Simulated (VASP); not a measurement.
# Co2NiS4 (Fd-3m) in VASP: single point with PBE

Aim: the single point of Co2NiS4 with PBE.

Everything below comes from runs of VASP 6.6.1. Logs are shortened: lines on timing, memory, paths and dates and some standing lists are left out, and cuts for length are marked.

## Step 1: The crystal as given

It takes space group Fd-3m (No. 227, cubic). The conventional cell has a = 9.342 Å, b = 9.342 Å, c = 9.342 Å, α = 90.00°, β = 90.00°, γ = 90.00°. Co (site symmetry -3m) has 6 S at 2.25 Å as nearest neighbours. Ni (site symmetry -43m) is surrounded by 4 S at 2.17 Å. S (site symmetry 3m) is surrounded by 1 Ni at 2.17 Å and 3 Co at 2.25 Å.

The cell comes from a database or a generator and needn't be the stable form of this composition.

## Step 2: Single point, PBE

INCAR reads:

```
  ALGO = Fast
  EDIFF = 1E-7
  ENCUT = 520
  GGA = PE
  ISIF = 2
  ISMEAR = 0
  LASPH = True
  LCHARG = False
  LREAL = False
  LWAVE = False
  NBANDS = 65
  NELM = 100
  PREC = Accurate
  SIGMA = 0.05
```

KPOINTS reads:

```
k-points
0
Gamma
  6 6 6
```

POSCAR reads:

```
Co2NiS4
1.0
    0.0000000000      4.6708023544      4.6708023544
    4.6708023544      0.0000000000      4.6708023544
    4.6708023544      4.6708023544      0.0000000000
Co Ni S
4 2 8
Direct
    0.1250000000      0.6250000000      0.1250000000
    0.1250000000      0.1250000000      0.6250000000
    0.1250000000      0.1250000000      0.1250000000
    0.6250000000      0.1250000000      0.1250000000
    0.7500000000      0.7500000000      0.7500000000
    0.5000000000      0.5000000000      0.5000000000
    0.8843156611      0.3470530166      0.8843156611
    0.3656843389      0.3656843389      0.9029469834
    0.3656843389      0.3656843389      0.3656843389
    0.9029469834      0.3656843389      0.3656843389
    0.8843156611      0.8843156611      0.8843156611
    0.3470530166      0.8843156611      0.8843156611
    0.3656843389      0.9029469834      0.3656843389
    0.8843156611      0.8843156611      0.3470530166
```

Potentials or basis: VASP PAW PBE potentials, release 64 (Co, Ni, S).

On the command line:

```
$ cat potpaw_PBE.64/Co/POTCAR potpaw_PBE.64/Ni/POTCAR potpaw_PBE.64/S/POTCAR > POTCAR
$ mpirun -np 1 vasp_std > vasp.out
```

OUTCAR:

```text
EDIFF = 1E-7
   ENCUT = 520
   GGA = PE
   ISIF = 2
   ISMEAR = 0
   LASPH = True
   LREAL = False
   NELM = 100
   PREC = Accurate

 ion  position               nearest neighbor table
   1  0.125  0.625  0.125-   8 2.25  10 2.25  12 2.25  14 2.25   9 2.25  11 2.25
   2  0.125  0.125  0.625-   7 2.25  10 2.25  12 2.25  13 2.25   9 2.25  11 2.25
   3  0.125  0.125  0.125-   7 2.25   8 2.25  10 2.25  12 2.25  13 2.25  14 2.25
   4  0.625  0.125  0.125-   7 2.25   8 2.25  13 2.25  14 2.25   9 2.25  11 2.25
   5  0.750  0.750  0.750-  11 2.17   7 2.17  12 2.17  14 2.17
   6  0.500  0.500  0.500-   9 2.17   8 2.17  10 2.17  13 2.17
   7  0.884  0.347  0.884-   5 2.17   4 2.25   2 2.25   3 2.25
   8  0.366  0.366  0.903-   6 2.17   4 2.25   1 2.25   3 2.25
   9  0.366  0.366  0.366-   6 2.17   2 2.25   4 2.25   1 2.25
  10  0.903  0.366  0.366-   6 2.17   2 2.25   1 2.25   3 2.25
  11  0.884  0.884  0.884-   5 2.17   2 2.25   4 2.25   1 2.25
  12  0.347  0.884  0.884-   5 2.17   2 2.25   1 2.25   3 2.25
  13  0.366  0.903  0.366-   6 2.17   4 2.25   2 2.25   3 2.25
  14  0.884  0.884  0.347-   5 2.17   4 2.25   1 2.25   3 2.25

  LATTYP: Found a face centered cubic cell.
 ALAT       =     9.3416047088

  Lattice vectors:

 A1 = (   0.0000000000,   4.6708023544,   4.6708023544)
 A2 = (   4.6708023544,   0.0000000000,   4.6708023544)
 A3 = (   4.6708023544,   4.6708023544,   0.0000000000)

Analysis of symmetry for initial positions (statically):
=====================================================================
 Subroutine PRICEL returns:
 Original cell was already a primitive cell.

 Routine SETGRP: Setting up the symmetry group for a
 face centered cubic supercell.

 Subroutine GETGRP returns: Found 48 space group operations
 (whereof 24 operations were pure point group operations)
 out of a pool of 48 trial point group operations.

The static configuration has the point symmetry T_d .
 The point group associated with its full space group is O_h .

Analysis of symmetry for dynamics (positions and initial velocities):
=====================================================================
 Subroutine PRICEL returns:
 Original cell was already a primitive cell.

 Routine SETGRP: Setting up the symmetry group for a
 face centered cubic supercell.

 Subroutine GETGRP returns: Found 48 space group operations
 (whereof 24 operations were pure point group operations)
 out of a pool of 48 trial point group operations.

The dynamic configuration has the point symmetry T_d .
 The point group associated with its full space group is O_h .

 Subroutine INISYM returns: Found 48 space group operations
 (whereof 24 operations are pure point group operations),
 and found     1 'primitive' translations

----------------------------------------------------------------------------------------

                                     Primitive cell

  volume of cell :     203.8001

  direct lattice vectors                    reciprocal lattice vectors
     0.000000000  4.670802354  4.670802354    -0.107047989  0.107047989  0.107047989
     4.670802354  0.000000000  4.670802354     0.107047989 -0.107047989  0.107047989
     4.670802354  4.670802354  0.000000000     0.107047989  0.107047989 -0.107047989

  length of vectors
     6.605512037  6.605512037  6.605512037     0.185412556  0.185412556  0.185412556

  position of ions in fractional coordinates (direct lattice)
     0.125000000  0.625000000  0.125000000
     0.125000000  0.125000000  0.625000000
     0.125000000  0.125000000  0.125000000
     0.625000000  0.125000000  0.125000000
     0.750000000  0.750000000  0.750000000
     0.500000000  0.500000000  0.500000000
     0.884315661  0.347053017  0.884315661
     0.365684339  0.365684339  0.902946983
     0.365684339  0.365684339  0.365684339
     0.902946983  0.365684339  0.365684339
     0.884315661  0.884315661  0.884315661
     0.347053017  0.884315661  0.884315661
     0.365684339  0.902946983  0.365684339
     0.884315661  0.884315661  0.347053017

  ion indices of the primitive-cell ions
   primitive index   ion index
                 1           1
                 2           2
                 3           3
                 4           4
                 5           5
                 6           6
                 7           7
                 8           8
                 9           9
                10          10
                11          11
                12          12
                13          13
                14          14

----------------------------------------------------------------------------------------

 KPOINTS: k-points

Automatic generation of k-mesh.
 Grid dimensions read from file:
 generate k-points for:    6    6    6

 Generating k-lattice:

  Cartesian coordinates                     Fractional coordinates (reciprocal lattice)
    -0.017841332  0.017841332  0.017841332     0.166666667  0.000000000  0.000000000
     0.017841332 -0.017841332  0.017841332     0.000000000  0.166666667  0.000000000
     0.017841332  0.017841332 -0.017841332     0.000000000  0.000000000  0.166666667

  Length of vectors
     0.030902093  0.030902093  0.030902093

  Shift w.r.t. Gamma in fractional coordinates (k-lattice)
     0.000000000  0.000000000  0.000000000

 Subroutine IBZKPT returns following result:
 ===========================================

 Found     16 irreducible k-points:

 Following reciprocal coordinates:
            Coordinates               Weight
  0.000000  0.000000  0.000000      1.000000
  0.166667  0.000000  0.000000      8.000000
  0.333333  0.000000  0.000000      8.000000
  0.500000  0.000000  0.000000      4.000000
  0.166667  0.166667  0.000000      6.000000
  0.333333  0.166667  0.000000     24.000000
[... 8 lines left out ...]
 -0.333333  0.333333  0.166667     24.000000
 -0.333333  0.500000  0.166667     12.000000
   k-points           NKPTS =     16   k-points in BZ     NKDIM =     16   number of bands    NBANDS=     65
   number of dos      NEDOS =    301   number of ions     NIONS =     14
   total plane-waves  NPLWV = 125000
   dimension x,y,z NGX =    50 NGY =   50 NGZ =   50
   dimension x,y,z NGXF=   100 NGYF=  100 NGZF=  100
   ions per type =               4   2   8
   NGX,Y,Z   is equivalent  to a cutoff of  12.58, 12.58, 12.58 a.u.
   NGXF,Y,Z  is equivalent  to a cutoff of  25.17, 25.17, 25.17 a.u.
 SYSTEM =  unknown system
   PREC   = accura    normal or accurate (medium, high low for compatibility)
   ISTART =      0    job   : 0-new  1-cont  2-samecut
   ICHARG =      2    charge: 1-file 2-atom 10-const
   ISPIN  =      1    spin polarized calculation?
   LNONCOLLINEAR =      F non collinear calculations
   LSORBIT =      F    spin-orbit coupling
   LASPH  =      T    aspherical Exc in radial PAW
   ENCUT  =  520.0 eV  38.22 Ry    6.18 a.u.  12.28 12.28 12.28*2*pi/ulx,y,z
   NELM   =    100;   NELMIN=  2; NELMDL= -5     # of ELM steps
   EDIFF  = 0.1E-06   stopping-criterion for ELM
   LREAL  =      F    real-space projection
   EDIFFG = 0.1E-05   stopping-criterion for IOM
   NSW    =      0    number of steps for IOM
   IBRION =     -1    ionic relax: 0-MD 1-quasi-New 2-CG
   NFREE  =      0    steps in history (QN), initial steepest desc. (CG)
   ISIF   =      2    stress and relaxation
   ISYM   =      2    0-nonsym 1-usesym 2-fastsym
   POTIM  = 0.5000    time-step for ionic-motion
   TEBEG  =    0.0;   TEEND  =   0.0 temperature during run
   PSTRESS=    0.0 pullay stress
   NELECT =     104.0000    total number of electrons
   NUPDOWN=      -1.0000    fix difference up-down
   EMIN   =  10.00;   EMAX   =-10.00  energy-range for DOS
   EFERMI =   0.00;   METHOD = LEGACY
   ISMEAR =     0;   SIGMA  =   0.05  broadening in eV -4-tet -1-fermi 0-gaus
   EFERMI_NEDOS =   21; number of points for ismear=-14 and -15
   IALGO  =     68    algorithm
   IMIX   =      4    mixing-type and parameters
     AMIX     =   0.40;   BMIX     =  1.00
     AMIX_MAG =   1.60;   BMIX_MAG =  1.00
  volume/ion in A,a.u.               =      14.56        98.24
  Fermi-wavevector in a.u.,A,eV,Ry     =   1.308231  2.472198 23.285943  1.711468
  Thomas-Fermi vector in A             =   2.438912
   LORBIT       =      0    0 simple, 1 ext, 2 COOP (PROOUT), +10 PAW based schemes
   GGA     = PE    functional components
   LHFCALC =     F    Hartree Fock is set to
   AEXX    =    0.0000 exact exchange contribution
   IVDW    =     0    specifies the selected vdW correction
   LEPSILON=     F    determine dielectric tensor
   LRPA    =     F    only Hartree local field effects (RPA)
 non-spin polarized calculation
 RMM-DIIS sequential band-by-band and
 Gauss-broadening in eV      SIGMA  =   0.05
  energy-cutoff  :      520.00
  volume of cell :      203.80
 maximum number of plane-waves:      5577
 NGX is ok and might be reduce to    50
   NGX = 25   NGY = 25   NGZ = 25

 number of electron     103.9999989 magnetization

 Free energy of the ion-electron system (eV)
  ---------------------------------------------------
  ext. energy  EPLUGINS =         0.00000000
  ---------------------------------------------------
  free energy    TOTEN  =       -78.69971981 eV

  energy without entropy =      -78.69245141  energy(sigma->0) =      -78.69608561

 E-fermi :   7.4532     XC(G=0): -11.2584

 val. band max:        7.4523214449   @ k =   0.5000   0.5000   0.0000
 cond. band min:       7.4533068878   @ k =  -0.3333   0.3333   0.1667
 fundamental gap:      0.0009854428
 Fermi energy:         7.4532218915

 k-point     1 :       0.0000    0.0000    0.0000
  band No.  band energies     occupation
      1      -8.0397      2.00000
      2      -6.0999      2.00000
      3      -5.7127      2.00000
      4      -5.7127      2.00000
      5      -5.7127      2.00000
      6      -5.4448      2.00000
[... 56 lines left out ...]
     63      11.7864      0.00000
     64      11.7864      0.00000

 k-point     2 :       0.1667    0.0000    0.0000
  band No.  band energies     occupation
      1      -7.9472      2.00000
      2      -6.1989      2.00000
      3      -5.8296      2.00000
      4      -5.7078      2.00000
      5      -5.7078      2.00000
      6      -5.4621      2.00000
[... 56 lines left out ...]
     63      12.0329      0.00000
     64      12.0850      0.00000

 k-point     3 :       0.3333    0.0000    0.0000
  band No.  band energies     occupation
      1      -7.6918      2.00000
      2      -6.5821      2.00000
      3      -5.8750      2.00000
      4      -5.6941      2.00000
      5      -5.6941      2.00000
      6      -5.5002      2.00000
[... 860 lines left out ...]
     63      13.6766      0.00000
     64      13.8409      0.00000

 k-point    16 :      -0.3333    0.5000    0.1667
  band No.  band energies     occupation
      1      -7.0258      2.00000
      2      -7.0258      2.00000
      3      -6.1983      2.00000
      4      -6.1983      2.00000
      5      -5.5901      2.00000
      6      -5.5901      2.00000
[... 56 lines left out ...]
     63      14.2118      0.00000
     64      14.2385      0.00000
 [bands above 64 left out]

------------------------ aborting loop because EDIFF is reached ----------------------------------------

  FORCE on cell =-STRESS in cart. coord.  units (eV):
  Direction    XX          YY          ZZ          XY          YZ          ZX
  --------------------------------------------------------------------------------------
  -------------------------------------------------------------------------------------
  Total       -0.0332008     -0.0332008     -0.0332008      0.0000000     -0.0000000      0.0000000
  in kB       -0.2610089     -0.2610089     -0.2610089      0.0000000     -0.0000000      0.0000000
  external PRESSURE =      -0.2610089 kB  Pullay stress =       0.0000000 kB

 VOLUME and BASIS-vectors are now :
 -----------------------------------------------------------------------------
  energy-cutoff  :      520.00
  volume of cell :      203.80
      direct lattice vectors                 reciprocal lattice vectors
     0.000000000  4.670802354  4.670802354    -0.107047989  0.107047989  0.107047989
     4.670802354  0.000000000  4.670802354     0.107047989 -0.107047989  0.107047989
     4.670802354  4.670802354  0.000000000     0.107047989  0.107047989 -0.107047989

 POSITION                                       TOTAL-FORCE (eV/Angst)
 -----------------------------------------------------------------------------------
      3.50310      1.16770      3.50310        -0.000000     -0.000000     -0.000000
      3.50310      3.50310      1.16770        -0.000000     -0.000000     -0.000000
      1.16770      1.16770      1.16770        -0.000000     -0.000000     -0.000000
      1.16770      3.50310      3.50310        -0.000000     -0.000000     -0.000000
      7.00620      7.00620      7.00620        -0.000000     -0.000000     -0.000000
      4.67080      4.67080      4.67080        -0.000000     -0.000000     -0.000000
      5.75148      8.26093      5.75148        -0.016145      0.016145     -0.016145
      5.92553      5.92553      3.41608         0.016145      0.016145     -0.016145
      3.41608      3.41608      3.41608        -0.016145     -0.016145     -0.016145
      3.41608      5.92553      5.92553        -0.016145      0.016145      0.016145
      8.26093      8.26093      8.26093         0.016145      0.016145      0.016145
      8.26093      5.75148      5.75148         0.016145     -0.016145     -0.016145
      5.92553      3.41608      5.92553         0.016145     -0.016145      0.016145
      5.75148      5.75148      8.26093        -0.016145     -0.016145      0.016145
 -----------------------------------------------------------------------------------
    total drift:                                0.000000      0.000000      0.000000

  FREE ENERGIE OF THE ION-ELECTRON SYSTEM (eV)
  ---------------------------------------------------
  free  energy   TOTEN  =       -78.6997198148 eV

  energy  without entropy=      -78.6924514139  energy(sigma->0) =      -78.69608561
```

Run time: 5.8 min. Hardware: 1 thread of Intel Xeon Platinum 8375C at 2.90GHz (Ice Lake), shared host; peak memory 0.44 GiB.

What came out:

```yaml
Free_energy: -78.6997 eV
Pressure: 0.0 GPa
Largest_force: 0.028 eV/Å
Band_gap_on_the_k_mesh: none (metal or under the smearing width)
```

Forces in eV/Å, atoms in the order of the input:
```
Co   0.000  0.000  0.000
Co   0.000  0.000  0.000
Co   0.000  0.000  0.000
Co   0.000  0.000  0.000
Ni   0.000  0.000  0.000
Ni   0.000  0.000  0.000
S   -0.016  0.016 -0.016
S    0.016  0.016 -0.016
S   -0.016 -0.016 -0.016
S   -0.016  0.016  0.016
S    0.016  0.016  0.016
S    0.016 -0.016 -0.016
S    0.016 -0.016  0.016
S   -0.016 -0.016  0.016
```

Caveat: the run has no spin polarisation.
